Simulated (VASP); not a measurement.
# MnS: the band gap up a ladder of functionals, part 2 of 3

Aim: the band gap of MnS at many levels of theory on one cell, with the cost of each. The start cell is built, not measured: it takes the structure of a Materials Project entry for MnSe (space group 225 there), with some of its atoms replaced by other elements, volume scaled by an estimate. LASPH is on for some levels and off for others; the table marks which.

VASP 6.6.1, plane waves and PAW; the level of theory is named at each step.

Still holding for the runs below: The cell holds one magnetic atom, so no antiferromagnetic order fits into it. Experiment finds antiferromagnetic order in this phase (below 150 K, arxiv:1108.4537), so this ferromagnetic run describes another state.

So far. Step 4 (Bands with PBE): Spin up: of the bands kept, 2 cross the Fermi level on this path. Spin down: of the bands kept, 1 crosses the Fermi level on this path. Step 5 (Bands with LDA): There is no gap at this level. The relaxed cell has a = 5.112 Å (conventional setting).

## 6. Bands with PBEsol

This step: PBEsol, spin-polarised from a ferromagnetic start (one magnetic atom a cell); plane waves and PAW (Mn_pv, S) (VASP 6.6.1).

PBEsol restores the gradient expansion of exchange and is tuned for the cells of solids.

INCAR

```
SYSTEM = MnS
PREC = Accurate
ENCUT = 400
EDIFF = 1E-06
NELM = 100
ISMEAR = 0
SIGMA = 0.02
LREAL = .FALSE.
ALGO = Normal
GGA = PS
NBANDS = 22
ISPIN = 2
MAGMOM = 4 0
LMAXMIX = 4
LORBIT = 11
LWAVE = .FALSE.
LCHARG = .FALSE.
KPAR = 4
```

POSCAR

```
MnS
1.0
    0.0000000000      2.5558353322      2.5558353322
    2.5558353322      0.0000000000      2.5558353322
    2.5558353322      2.5558353322      0.0000000000
Mn S
1 1
Direct
    0.0000000000      0.0000000000      0.0000000000
    0.5000000000      0.5000000000      0.5000000000
```

KPOINTS

```
Automatic mesh
0
Gamma
5 5 5
0 0 0
```

KPOINTS_OPT

```
Line mode
16
Line-mode
Reciprocal
  0.00000000   0.00000000   0.00000000 GAMMA
  0.50000000   0.00000000   0.50000000 X

  0.50000000   0.00000000   0.50000000 X
  0.50000000   0.25000000   0.75000000 W

  0.50000000   0.25000000   0.75000000 W
  0.37500000   0.37500000   0.75000000 K

  0.37500000   0.37500000   0.75000000 K
  0.00000000   0.00000000   0.00000000 GAMMA

  0.00000000   0.00000000   0.00000000 GAMMA
  0.50000000   0.50000000   0.50000000 L

  0.50000000   0.50000000   0.50000000 L
  0.62500000   0.25000000   0.62500000 U

  0.62500000   0.25000000   0.62500000 U
  0.50000000   0.25000000   0.75000000 W

  0.50000000   0.25000000   0.75000000 W
  0.50000000   0.50000000   0.50000000 L

  0.50000000   0.50000000   0.50000000 L
  0.37500000   0.37500000   0.75000000 K

  0.62500000   0.25000000   0.62500000 U
  0.50000000   0.00000000   0.50000000 X
```

The projector-augmented-wave data sets are Mn_pv and S (PBE family, release 64).

Started as:

```bash
> mpirun -np 4 vasp_std
```

Elapsed: 10 s, on 4 MPI ranks of Intel Xeon 6975P-C (Granite Rapids), shared host; peak memory 0.57 GiB; 38 s of CPU time.

The PAW data sets were made with PBE, which is usual practice but a small mismatch for other functionals. At this level the cell is under a tension of 8.8 GPa, so at these settings it is away from equilibrium.

Spin up. The electronic bands at the labelled points (eV, zero at the Fermi level; # counts the bands kept):

| point | #5 | #6 | #7 | #8 | #9 | #10 | #11 | #12 |
| --- | --- | --- | --- | --- | --- | --- | --- | --- |
| Γ | -3.19 | -1.98 | -1.98 | -1.98 | 2.07 | 8.70 | 8.70 | 8.70 |
| 0.47 of the way | -3.06 | -1.85 | -1.85 | -1.39 | 4.25 | 6.47 | 6.64 | 8.98 |
| X | -2.90 | -2.49 | -2.49 | -1.99 | 0.95 | 5.52 | 10.54 | 12.46 |
| 0.53 of the way | -2.49 | -2.46 | -2.33 | -1.95 | 2.42 | 5.97 | 9.11 | 9.40 |
| W | -2.50 | -2.49 | -2.20 | -1.93 | 4.43 | 6.86 | 7.22 | 7.22 |
| 0.53 of the way | -2.56 | -2.36 | -2.05 | -1.63 | 3.39 | 6.42 | 8.19 | 8.19 |
| K | -2.58 | -2.32 | -2.01 | -1.29 | 2.66 | 6.31 | 8.63 | 9.22 |
| 0.53 of the way | -2.82 | -2.14 | -1.77 | 0.27 | 4.65 | 6.54 | 6.70 | 6.99 |
| Γ | -3.19 | -1.98 | -1.98 | -1.98 | 2.07 | 8.70 | 8.70 | 8.70 |
| 0.53 of the way | -2.94 | -2.47 | -0.32 | -0.32 | 3.73 | 7.08 | 7.08 | 7.29 |
| L | -2.65 | -2.26 | 0.66 | 0.66 | 2.76 | 5.39 | 5.39 | 9.15 |
| 0.47 of the way | -2.65 | -2.32 | -0.77 | -0.03 | 3.70 | 5.30 | 6.63 | 8.64 |
| U | -2.58 | -2.32 | -2.01 | -1.29 | 2.66 | 6.31 | 8.63 | 9.22 |
| 0.53 of the way | -2.56 | -2.37 | -2.06 | -1.70 | 3.57 | 6.46 | 7.98 | 8.07 |
| W | -2.50 | -2.49 | -2.20 | -1.93 | 4.43 | 6.86 | 7.22 | 7.22 |
| 0.47 of the way | -2.67 | -2.36 | -1.18 | -0.66 | 4.58 | 4.78 | 7.48 | 8.17 |
| L | -2.65 | -2.26 | 0.66 | 0.66 | 2.76 | 5.39 | 5.39 | 9.15 |
| 0.53 of the way | -2.64 | -2.33 | -1.01 | -0.19 | 3.63 | 5.54 | 6.95 | 8.45 |
| K | -2.58 | -2.32 | -2.01 | -1.29 | 2.66 | 6.31 | 8.63 | 9.22 |
| jump to U | -2.58 | -2.32 | -2.01 | -1.29 | 2.66 | 6.31 | 8.63 | 9.22 |
| 0.53 of the way | -2.51 | -2.45 | -2.35 | -1.98 | 1.50 | 5.69 | 9.93 | 11.22 |
| X | -2.90 | -2.49 | -2.49 | -1.99 | 0.95 | 5.52 | 10.54 | 12.46 |

Of the projections kept (Mn, S), the largest for each band there; the rest of the weight can lie on other orbitals:

| point | #5 | #6 | #7 | #8 | #9 | #10 | #11 | #12 |
| --- | --- | --- | --- | --- | --- | --- | --- | --- |
| Γ | Mn 1.00 | S 0.95 | S 0.95 | S 0.95 | S 0.55 | Mn 1.00 | Mn 1.00 | Mn 1.00 |
| X | Mn 1.00 | Mn 1.00 | Mn 1.00 | Mn 0.95 | Mn 0.88 | Mn 1.00 | S 0.80 | Mn 0.60 |
| W | Mn 0.91 | Mn 1.00 | Mn 0.96 | Mn 0.93 | Mn 0.58 | Mn 0.84 | S 0.59 | S 0.59 |
| K | Mn 1.00 | Mn 0.96 | Mn 0.95 | Mn 0.74 | Mn 0.80 | Mn 0.55 | S 0.79 | Mn 0.72 |
| Γ | Mn 1.00 | S 0.95 | S 0.95 | S 0.95 | S 0.55 | Mn 1.00 | Mn 1.00 | Mn 1.00 |
| L | Mn 1.00 | Mn 0.96 | Mn 0.58 | Mn 0.58 | Mn 0.53 | Mn 1.00 | Mn 1.00 | S 0.52 |

There is no gap at this level.

## 7. Bands with r2SCAN

This step: r2SCAN, spin-polarised from a ferromagnetic start (one magnetic atom a cell); plane waves and PAW (Mn_pv, S) (VASP 6.6.1).

r2SCAN adds the kinetic-energy density, costs more than a GGA and is run with LASPH.

Changes to INCAR since step 6:

```diff
@@ -9,3 +9,4 @@
 ALGO = Normal
-GGA = PS
+METAGGA = R2SCAN
+LASPH = .TRUE.
 NBANDS = 22
```

POSCAR is that of step 6.

KPOINTS is that of step 6.

KPOINTS_OPT is that of step 6.

Started as:

```bash
> mpirun -np 4 vasp_std
```

The job ended after 37 s (4 MPI ranks; peak memory 0.6 GiB).

At this level the cell is under a pressure of 4.3 GPa, so at these settings it is away from equilibrium.

Spin up. The electronic bands at the labelled points (eV, zero at the Fermi level; # counts the bands kept):

| point | #5 | #6 | #7 | #8 | #9 | #10 | #11 | #12 |
| --- | --- | --- | --- | --- | --- | --- | --- | --- |
| Γ | -4.05 | -2.20 | -2.20 | -2.20 | 2.49 | 8.87 | 8.87 | 8.87 |
| 0.47 of the way | -3.94 | -2.38 | -2.38 | -1.94 | 4.39 | 6.59 | 7.12 | 9.31 |
| X | -3.79 | -3.45 | -3.45 | -2.86 | 1.03 | 5.54 | 11.28 | 13.13 |
| 0.53 of the way | -3.45 | -3.38 | -3.14 | -2.66 | 2.51 | 6.09 | 9.62 | 9.82 |
| W | -3.32 | -3.32 | -3.07 | -2.55 | 4.50 | 7.23 | 7.52 | 7.52 |
| 0.53 of the way | -3.51 | -3.25 | -2.85 | -2.21 | 3.48 | 6.65 | 8.54 | 8.60 |
| K | -3.53 | -3.22 | -2.80 | -1.84 | 2.75 | 6.51 | 9.11 | 9.58 |
| 0.53 of the way | -3.72 | -2.83 | -2.33 | -0.18 | 5.06 | 6.78 | 6.93 | 7.25 |
| Γ | -4.05 | -2.20 | -2.20 | -2.20 | 2.49 | 8.87 | 8.87 | 8.87 |
| 0.53 of the way | -3.84 | -3.21 | -0.76 | -0.76 | 4.07 | 7.30 | 7.30 | 7.66 |
| L | -3.59 | -3.13 | 0.17 | 0.17 | 3.10 | 5.62 | 5.62 | 9.59 |
| 0.47 of the way | -3.59 | -3.19 | -1.33 | -0.53 | 3.94 | 5.54 | 6.89 | 9.06 |
| U | -3.53 | -3.22 | -2.80 | -1.84 | 2.75 | 6.51 | 9.11 | 9.58 |
| 0.53 of the way | -3.50 | -3.26 | -2.88 | -2.29 | 3.66 | 6.69 | 8.33 | 8.48 |
| W | -3.32 | -3.32 | -3.07 | -2.55 | 4.50 | 7.23 | 7.52 | 7.52 |
| 0.47 of the way | -3.60 | -3.22 | -1.82 | -1.17 | 4.68 | 5.09 | 7.79 | 8.55 |
| L | -3.59 | -3.13 | 0.17 | 0.17 | 3.10 | 5.62 | 5.62 | 9.59 |
| 0.53 of the way | -3.59 | -3.20 | -1.61 | -0.69 | 3.83 | 5.81 | 7.22 | 8.86 |
| K | -3.53 | -3.22 | -2.80 | -1.84 | 2.75 | 6.51 | 9.11 | 9.58 |
| jump to U | -3.53 | -3.22 | -2.80 | -1.84 | 2.75 | 6.51 | 9.11 | 9.58 |
| 0.53 of the way | -3.47 | -3.40 | -2.98 | -2.81 | 1.58 | 5.75 | 10.56 | 11.70 |
| X | -3.79 | -3.45 | -3.45 | -2.86 | 1.03 | 5.54 | 11.28 | 13.13 |

Of the projections kept (Mn, S), the largest for each band there; the rest of the weight can lie on other orbitals:

| point | #5 | #6 | #7 | #8 | #9 | #10 | #11 | #12 |
| --- | --- | --- | --- | --- | --- | --- | --- | --- |
| Γ | Mn 1.00 | S 0.95 | S 0.95 | S 0.95 | S 0.52 | Mn 1.00 | Mn 1.00 | Mn 1.00 |
| X | Mn 1.00 | Mn 1.00 | Mn 1.00 | Mn 0.95 | Mn 0.90 | Mn 1.00 | S 0.79 | Mn 0.62 |
| W | Mn 0.89 | Mn 0.89 | Mn 0.96 | Mn 0.88 | Mn 0.61 | Mn 0.85 | S 0.60 | S 0.60 |
| K | Mn 1.00 | Mn 0.95 | Mn 0.93 | Mn 0.66 | Mn 0.81 | Mn 0.55 | S 0.79 | Mn 0.74 |
| Γ | Mn 1.00 | S 0.95 | S 0.95 | S 0.95 | S 0.52 | Mn 1.00 | Mn 1.00 | Mn 1.00 |
| L | Mn 1.00 | Mn 0.95 | Mn 0.54 | Mn 0.54 | Mn 0.55 | Mn 1.00 | Mn 1.00 | Mn 0.53 |

There is no gap at this level.

## 8. Bands with TB-mBJ

This step: TB-mBJ, spin-polarised from a ferromagnetic start (one magnetic atom a cell); plane waves and PAW (Mn_pv, S) (VASP 6.6.1).

TB-mBJ is a local potential fitted to gaps: it costs far less than a hybrid but gives no energy.

Changes to INCAR since step 7:

```diff
@@ -4,3 +4,3 @@
 EDIFF = 1E-06
-NELM = 100
+NELM = 150
 ISMEAR = 0
@@ -9,3 +9,3 @@
 ALGO = Normal
-METAGGA = R2SCAN
+METAGGA = MBJ
 LASPH = .TRUE.
```

POSCAR is that of step 7.

KPOINTS is that of step 7.

KPOINTS_OPT is that of step 7.

Started as:

```bash
> mpirun -np 4 vasp_std
```

The job ended after 30 s (4 MPI ranks; peak memory 0.59 GiB; 1.9 min of CPU time).

This functional is a potential without an energy, so its energies, forces and stress mean nothing and are not read.

Spin up. The electronic bands at the labelled points (eV, zero at the Fermi level; # counts the bands kept):

| point | #5 | #6 | #7 | #8 | #9 | #10 | #11 | #12 |
| --- | --- | --- | --- | --- | --- | --- | --- | --- |
| Γ | -3.48 | -2.25 | -2.25 | -2.25 | 3.06 | 6.57 | 8.96 | 8.96 |
| 0.47 of the way | -3.39 | -2.19 | -2.19 | -1.60 | 4.83 | 6.64 | 6.84 | 7.54 |
| X | -3.26 | -2.85 | -2.85 | -2.40 | 1.84 | 5.81 | 6.58 | 11.47 |
| 0.53 of the way | -2.85 | -2.80 | -2.68 | -2.21 | 3.11 | 6.33 | 6.59 | 9.77 |
| W | -2.81 | -2.81 | -2.61 | -2.06 | 4.80 | 6.66 | 7.71 | 7.71 |
| 0.53 of the way | -2.91 | -2.71 | -2.40 | -1.85 | 3.98 | 6.53 | 6.96 | 8.77 |
| K | -2.92 | -2.68 | -2.33 | -1.60 | 3.37 | 6.46 | 6.87 | 9.27 |
| 0.53 of the way | -3.14 | -2.38 | -2.11 | -0.18 | 5.46 | 6.40 | 7.05 | 7.54 |
| Γ | -3.48 | -2.25 | -2.25 | -2.25 | 3.06 | 6.57 | 8.96 | 8.96 |
| 0.53 of the way | -3.22 | -2.71 | -0.71 | -0.71 | 4.53 | 6.44 | 7.72 | 7.72 |
| L | -2.99 | -2.57 | 0.17 | 0.17 | 3.65 | 6.17 | 6.17 | 6.44 |
| 0.47 of the way | -2.98 | -2.63 | -1.08 | -0.42 | 4.49 | 5.82 | 6.62 | 7.34 |
| U | -2.92 | -2.68 | -2.33 | -1.60 | 3.37 | 6.46 | 6.87 | 9.27 |
| 0.53 of the way | -2.90 | -2.72 | -2.43 | -1.90 | 4.13 | 6.55 | 6.99 | 8.64 |
| W | -2.81 | -2.81 | -2.61 | -2.06 | 4.80 | 6.66 | 7.71 | 7.71 |
| 0.47 of the way | -2.99 | -2.66 | -1.52 | -0.93 | 5.07 | 5.53 | 6.61 | 8.17 |
| L | -2.99 | -2.57 | 0.17 | 0.17 | 3.65 | 6.17 | 6.17 | 6.44 |
| 0.53 of the way | -2.98 | -2.64 | -1.32 | -0.57 | 4.40 | 6.02 | 6.67 | 7.66 |
| K | -2.92 | -2.68 | -2.33 | -1.60 | 3.37 | 6.46 | 6.87 | 9.27 |
| jump to U | -2.92 | -2.68 | -2.33 | -1.60 | 3.37 | 6.46 | 6.87 | 9.27 |
| 0.53 of the way | -2.87 | -2.81 | -2.64 | -2.36 | 2.31 | 6.00 | 6.59 | 10.73 |
| X | -3.26 | -2.85 | -2.85 | -2.40 | 1.84 | 5.81 | 6.58 | 11.47 |

Of the projections kept (Mn, S), the largest for each band there; the rest of the weight can lie on other orbitals:

| point | #5 | #6 | #7 | #8 | #9 | #10 | #11 | #12 |
| --- | --- | --- | --- | --- | --- | --- | --- | --- |
| Γ | Mn 1.00 | S 0.96 | S 0.96 | S 0.96 | Mn 0.70 | Mn 1.00 | Mn 1.00 | Mn 1.00 |
| X | Mn 1.00 | Mn 1.00 | Mn 1.00 | Mn 0.95 | Mn 0.95 | Mn 1.00 | Mn 1.00 | S 0.78 |
| W | Mn 0.91 | Mn 0.91 | Mn 0.96 | Mn 0.88 | Mn 0.89 | Mn 1.00 | S 0.58 | S 0.59 |
| K | Mn 1.00 | Mn 0.96 | Mn 0.93 | Mn 0.70 | Mn 0.92 | Mn 0.99 | Mn 0.96 | S 0.78 |
| Γ | Mn 1.00 | S 0.96 | S 0.96 | S 0.96 | Mn 0.70 | Mn 1.00 | Mn 1.00 | Mn 1.00 |
| L | Mn 1.00 | Mn 0.95 | Mn 0.57 | Mn 0.57 | Mn 0.54 | Mn 1.00 | Mn 1.00 | Mn 1.00 |

There is no gap at this level.

## 9. Starting orbitals for the hybrid

This step: PBE, spin-polarised from a ferromagnetic start (one magnetic atom a cell); plane waves and PAW (Mn_pv, S) (VASP 6.6.1).

A hybrid converges badly from random orbitals, so a cheap semilocal run writes a WAVECAR on the same mesh first.

INCAR

```
SYSTEM = MnS
PREC = Accurate
ENCUT = 400
EDIFF = 1E-05
NELM = 100
ISMEAR = 0
SIGMA = 0.02
LREAL = .FALSE.
ALGO = Normal
GGA = PE
NBANDS = 16
ISPIN = 2
MAGMOM = 4 0
LMAXMIX = 4
LORBIT = 11
LWAVE = .TRUE.
LCHARG = .FALSE.
KPAR = 4
```

POSCAR is that of step 8.

KPOINTS is that of step 8.

Started as:

```bash
> mpirun -np 4 vasp_std
```

Elapsed: 3 s, on 4 MPI ranks; peak memory 0.53 GiB; 9.5 s of CPU time.

This step gave:

* SCF cycles: 15
* bands: 16
* free energy (TOTEN): -14.09 eV
* energy at zero smearing: -14.09 eV
* Fermi energy: 7.363 eV
* pressure: -0.6159 GPa
* moment of the cell, from the last line of the log: 4.552 μB

Spin moment in the PAW sphere by atom:

| atom | spin moment in the PAW sphere (μB) |
| --- | --- |
| Mn1 | 4.14 |
| S2 | 0.09 |

The run ends at a pressure of -0.62 GPa.

## 10. Bands with HSE06

This step: HSE06, spin-polarised from a ferromagnetic start (one magnetic atom a cell); plane waves and PAW (Mn_pv, S) (VASP 6.6.1).

HSE06 mixes in a quarter of exact exchange at short range, at far higher cost; in semiconductors this cures much of the gap error, while metals seldom gain.

INCAR

```
SYSTEM = MnS
PREC = Accurate
ENCUT = 400
EDIFF = 1E-06
NELM = 100
ISMEAR = 0
SIGMA = 0.02
LREAL = .FALSE.
ALGO = Normal
LHFCALC = .TRUE.
AEXX = 0.25
GGA = PE
HFSCREEN = 0.2
LASPH = .TRUE.
NBANDS = 16
ISPIN = 2
MAGMOM = 4 0
LMAXMIX = 4
PRECFOCK = Fast
LORBIT = 11
LWAVE = .FALSE.
LCHARG = .FALSE.
KPAR = 4
```

POSCAR is that of step 9.

KPOINTS is that of step 9.

Changes to KPOINTS_OPT since step 8:

```diff
@@ -1,3 +1,3 @@
 Line mode
-16
+6
 Line-mode
```

The WAVECAR or CHGCAR of an earlier step is read.

Started as:

```bash
> mpirun -np 4 vasp_std
```

It took 5.5 min on 4 MPI ranks; peak memory 0.97 GiB.

The k-mesh is coarse for exact exchange; levels may shift by about 0.1 eV on a finer one. Direct gaps are counted within one spin. The valence top and the conduction bottom belong to opposite spins.

Spin up. Electronic bands along the path, in eV, zero at the valence-band top; v1 is the highest filled band, c1 the lowest empty one:

| point | v4 | v3 | v2 | v1 | c1 | c2 |
| --- | --- | --- | --- | --- | --- | --- |
| Γ | -5.20 | -2.02 | -2.02 | -2.02 | 3.16 | 9.68 |
| 0.40 of the way | -5.12 | -2.36 | -2.36 | -2.34 | 5.58 | 7.53 |
| X | -4.55 | -3.95 | -3.94 | -3.94 | 1.78 | 6.12 |
| 0.60 of the way | -4.34 | -4.18 | -3.94 | -3.18 | 3.64 | 6.91 |
| W | -4.19 | -4.09 | -4.09 | -3.06 | 5.38 | 8.03 |
| 0.40 of the way | -4.45 | -4.14 | -3.78 | -2.80 | 4.66 | 7.51 |
| K | -4.63 | -4.15 | -3.65 | -2.17 | 3.49 | 7.28 |
| 0.60 of the way | -4.91 | -3.34 | -2.39 | -0.53 | 5.52 | 7.61 |
| Γ | -5.20 | -2.02 | -2.02 | -2.02 | 3.16 | 9.68 |
| 0.40 of the way | -5.04 | -3.55 | -1.25 | -1.25 | 4.72 | 8.12 |
| L | -4.69 | -4.02 | 0.00 | 0.00 | 3.66 | 6.39 |
| 0.40 of the way | -4.69 | -4.06 | -1.39 | -0.58 | 4.62 | 6.14 |
| U | -4.63 | -4.15 | -3.65 | -2.17 | 3.49 | 7.28 |
| 0.60 of the way | -4.45 | -4.14 | -3.78 | -2.80 | 4.66 | 7.51 |
| W | -4.19 | -4.09 | -4.09 | -3.06 | 5.38 | 8.03 |
| 0.40 of the way | -4.68 | -4.11 | -2.68 | -1.75 | 5.45 | 6.09 |
| L | -4.69 | -4.02 | 0.00 | 0.00 | 3.66 | 6.39 |
| 0.60 of the way | -4.68 | -4.09 | -2.41 | -1.12 | 4.39 | 6.92 |
| K | -4.63 | -4.15 | -3.65 | -2.17 | 3.49 | 7.28 |
| jump to U | -4.63 | -4.15 | -3.65 | -2.17 | 3.49 | 7.28 |
| 0.60 of the way | -4.48 | -4.40 | -3.72 | -3.48 | 2.21 | 6.30 |
| X | -4.55 | -3.95 | -3.94 | -3.94 | 1.78 | 6.12 |

Of the projections kept (Mn, S), the largest for each band there; the rest of the weight can lie on other orbitals:

| point | v4 | v3 | v2 | v1 | c1 | c2 |
| --- | --- | --- | --- | --- | --- | --- |
| Γ | Mn 1.00 | S 0.95 | S 0.95 | S 0.95 | S 0.55 | Mn 1.00 |
| X | Mn 1.00 | Mn 0.94 | S 0.87 | S 0.87 | Mn 0.90 | Mn 1.00 |
| W | Mn 0.95 | Mn 0.80 | Mn 0.80 | Mn 0.78 | Mn 0.60 | Mn 0.84 |
| K | Mn 1.00 | Mn 0.91 | Mn 0.86 | Mn 0.52 | Mn 0.82 | Mn 0.52 |
| Γ | Mn 1.00 | S 0.95 | S 0.95 | S 0.95 | S 0.55 | Mn 1.00 |
| L | Mn 1.00 | Mn 0.93 | S 0.55 | S 0.55 | Mn 0.52 | Mn 1.00 |

The gap is 0.51 eV, between states of opposite spin. PBE gave none; this run took 28 times the core time, on fewer points of the path.

## 11. Bands with LAK

This step: LAK, spin-polarised from a ferromagnetic start (one magnetic atom a cell); plane waves and PAW (Mn_pv, S) (VASP 6.6.1).

LAK is a meta-GGA built to open gaps without exact exchange.

INCAR

```
SYSTEM = MnS
PREC = Accurate
ENCUT = 400
EDIFF = 1E-06
NELM = 100
ISMEAR = 0
SIGMA = 0.02
LREAL = .FALSE.
ALGO = Normal
METAGGA = LAK
LASPH = .TRUE.
NBANDS = 22
ISPIN = 2
MAGMOM = 4 0
LMAXMIX = 4
LORBIT = 11
LWAVE = .FALSE.
LCHARG = .FALSE.
KPAR = 4
```

POSCAR is that of step 10.

KPOINTS is that of step 10.

Changes to KPOINTS_OPT since step 10:

```diff
@@ -1,3 +1,3 @@
 Line mode
-6
+16
 Line-mode
```

Started as:

```bash
> mpirun -np 4 vasp_std
```

It took 38 s on 4 MPI ranks; peak memory 0.59 GiB.

At this level the cell is under a pressure of 7.7 GPa, so at these settings it is away from equilibrium.

Spin up. The electronic bands at the labelled points (eV, zero at the Fermi level; # counts the bands kept):

| point | #5 | #6 | #7 | #8 | #9 | #10 | #11 |
| --- | --- | --- | --- | --- | --- | --- | --- |
| Γ | -3.95 | -2.24 | -2.24 | -2.24 | 3.15 | 9.14 | 9.14 |
| 0.47 of the way | -3.84 | -2.38 | -2.38 | -1.81 | 4.80 | 6.94 | 7.67 |
| X | -3.70 | -3.37 | -3.37 | -2.77 | 1.49 | 5.89 | 11.84 |
| 0.53 of the way | -3.37 | -3.30 | -3.05 | -2.54 | 2.90 | 6.43 | 10.03 |
| W | -3.24 | -3.24 | -2.98 | -2.40 | 4.80 | 7.73 | 7.88 |
| 0.53 of the way | -3.43 | -3.17 | -2.75 | -2.11 | 3.85 | 7.00 | 8.97 |
| K | -3.45 | -3.15 | -2.69 | -1.78 | 3.17 | 6.86 | 9.51 |
| 0.53 of the way | -3.63 | -2.72 | -2.31 | -0.18 | 5.62 | 7.15 | 7.31 |
| Γ | -3.95 | -2.24 | -2.24 | -2.24 | 3.15 | 9.14 | 9.14 |
| 0.53 of the way | -3.75 | -3.12 | -0.75 | -0.75 | 4.61 | 7.67 | 7.67 |
| L | -3.51 | -3.04 | 0.17 | 0.17 | 3.64 | 6.02 | 6.02 |
| 0.47 of the way | -3.50 | -3.10 | -1.24 | -0.49 | 4.40 | 5.92 | 7.26 |
| U | -3.45 | -3.15 | -2.69 | -1.78 | 3.17 | 6.86 | 9.51 |
| 0.53 of the way | -3.42 | -3.18 | -2.78 | -2.17 | 4.02 | 7.05 | 8.77 |
| W | -3.24 | -3.24 | -2.98 | -2.40 | 4.80 | 7.73 | 7.88 |
| 0.47 of the way | -3.51 | -3.13 | -1.74 | -1.09 | 5.03 | 5.55 | 8.17 |
| L | -3.51 | -3.04 | 0.17 | 0.17 | 3.64 | 6.02 | 6.02 |
| 0.53 of the way | -3.50 | -3.11 | -1.52 | -0.65 | 4.28 | 6.19 | 7.59 |
| K | -3.45 | -3.15 | -2.69 | -1.78 | 3.17 | 6.86 | 9.51 |
| jump to U | -3.45 | -3.15 | -2.69 | -1.78 | 3.17 | 6.86 | 9.51 |
| 0.53 of the way | -3.39 | -3.32 | -2.92 | -2.71 | 2.01 | 6.09 | 11.04 |
| X | -3.70 | -3.37 | -3.37 | -2.77 | 1.49 | 5.89 | 11.84 |

Of the projections kept (Mn, S), the largest for each band there; the rest of the weight can lie on other orbitals:

| point | #5 | #6 | #7 | #8 | #9 | #10 | #11 |
| --- | --- | --- | --- | --- | --- | --- | --- |
| Γ | Mn 1.00 | S 0.95 | S 0.95 | S 0.95 | Mn 0.52 | Mn 1.00 | Mn 1.00 |
| X | Mn 1.00 | Mn 1.00 | Mn 1.00 | Mn 0.95 | Mn 0.91 | Mn 1.00 | S 0.77 |
| W | Mn 0.89 | Mn 0.89 | Mn 0.96 | Mn 0.87 | Mn 0.65 | Mn 0.86 | S 0.58 |
| K | Mn 1.00 | Mn 0.95 | Mn 0.93 | Mn 0.67 | Mn 0.83 | Mn 0.57 | S 0.78 |
| Γ | Mn 1.00 | S 0.95 | S 0.95 | S 0.95 | Mn 0.52 | Mn 1.00 | Mn 1.00 |
| L | Mn 1.00 | Mn 0.95 | Mn 0.55 | Mn 0.55 | Mn 0.56 | Mn 1.00 | Mn 1.00 |

There is no gap at this level.

(Continued in part 3 of 3.)

[Lines on the potential files, build, host, timing and source positions are cut from VASP's logs without a mark.]

[Logs are printed without paths, hosts, clocks, repeated set-up lines and the standing remarks that a program may print on its own settings, such as how far it seeks lower states.]

[Hosts, paths, dates, database ids (printed as entryN), source tags and the programs' standing remarks are cut or masked in the printed files.]

[A measured line is paired with the nearest computed mode of its activity, which favours agreement.]

[In band tables of VASP the shares of atoms and orbitals are scaled to a sum of 1 inside the atoms' spheres.]
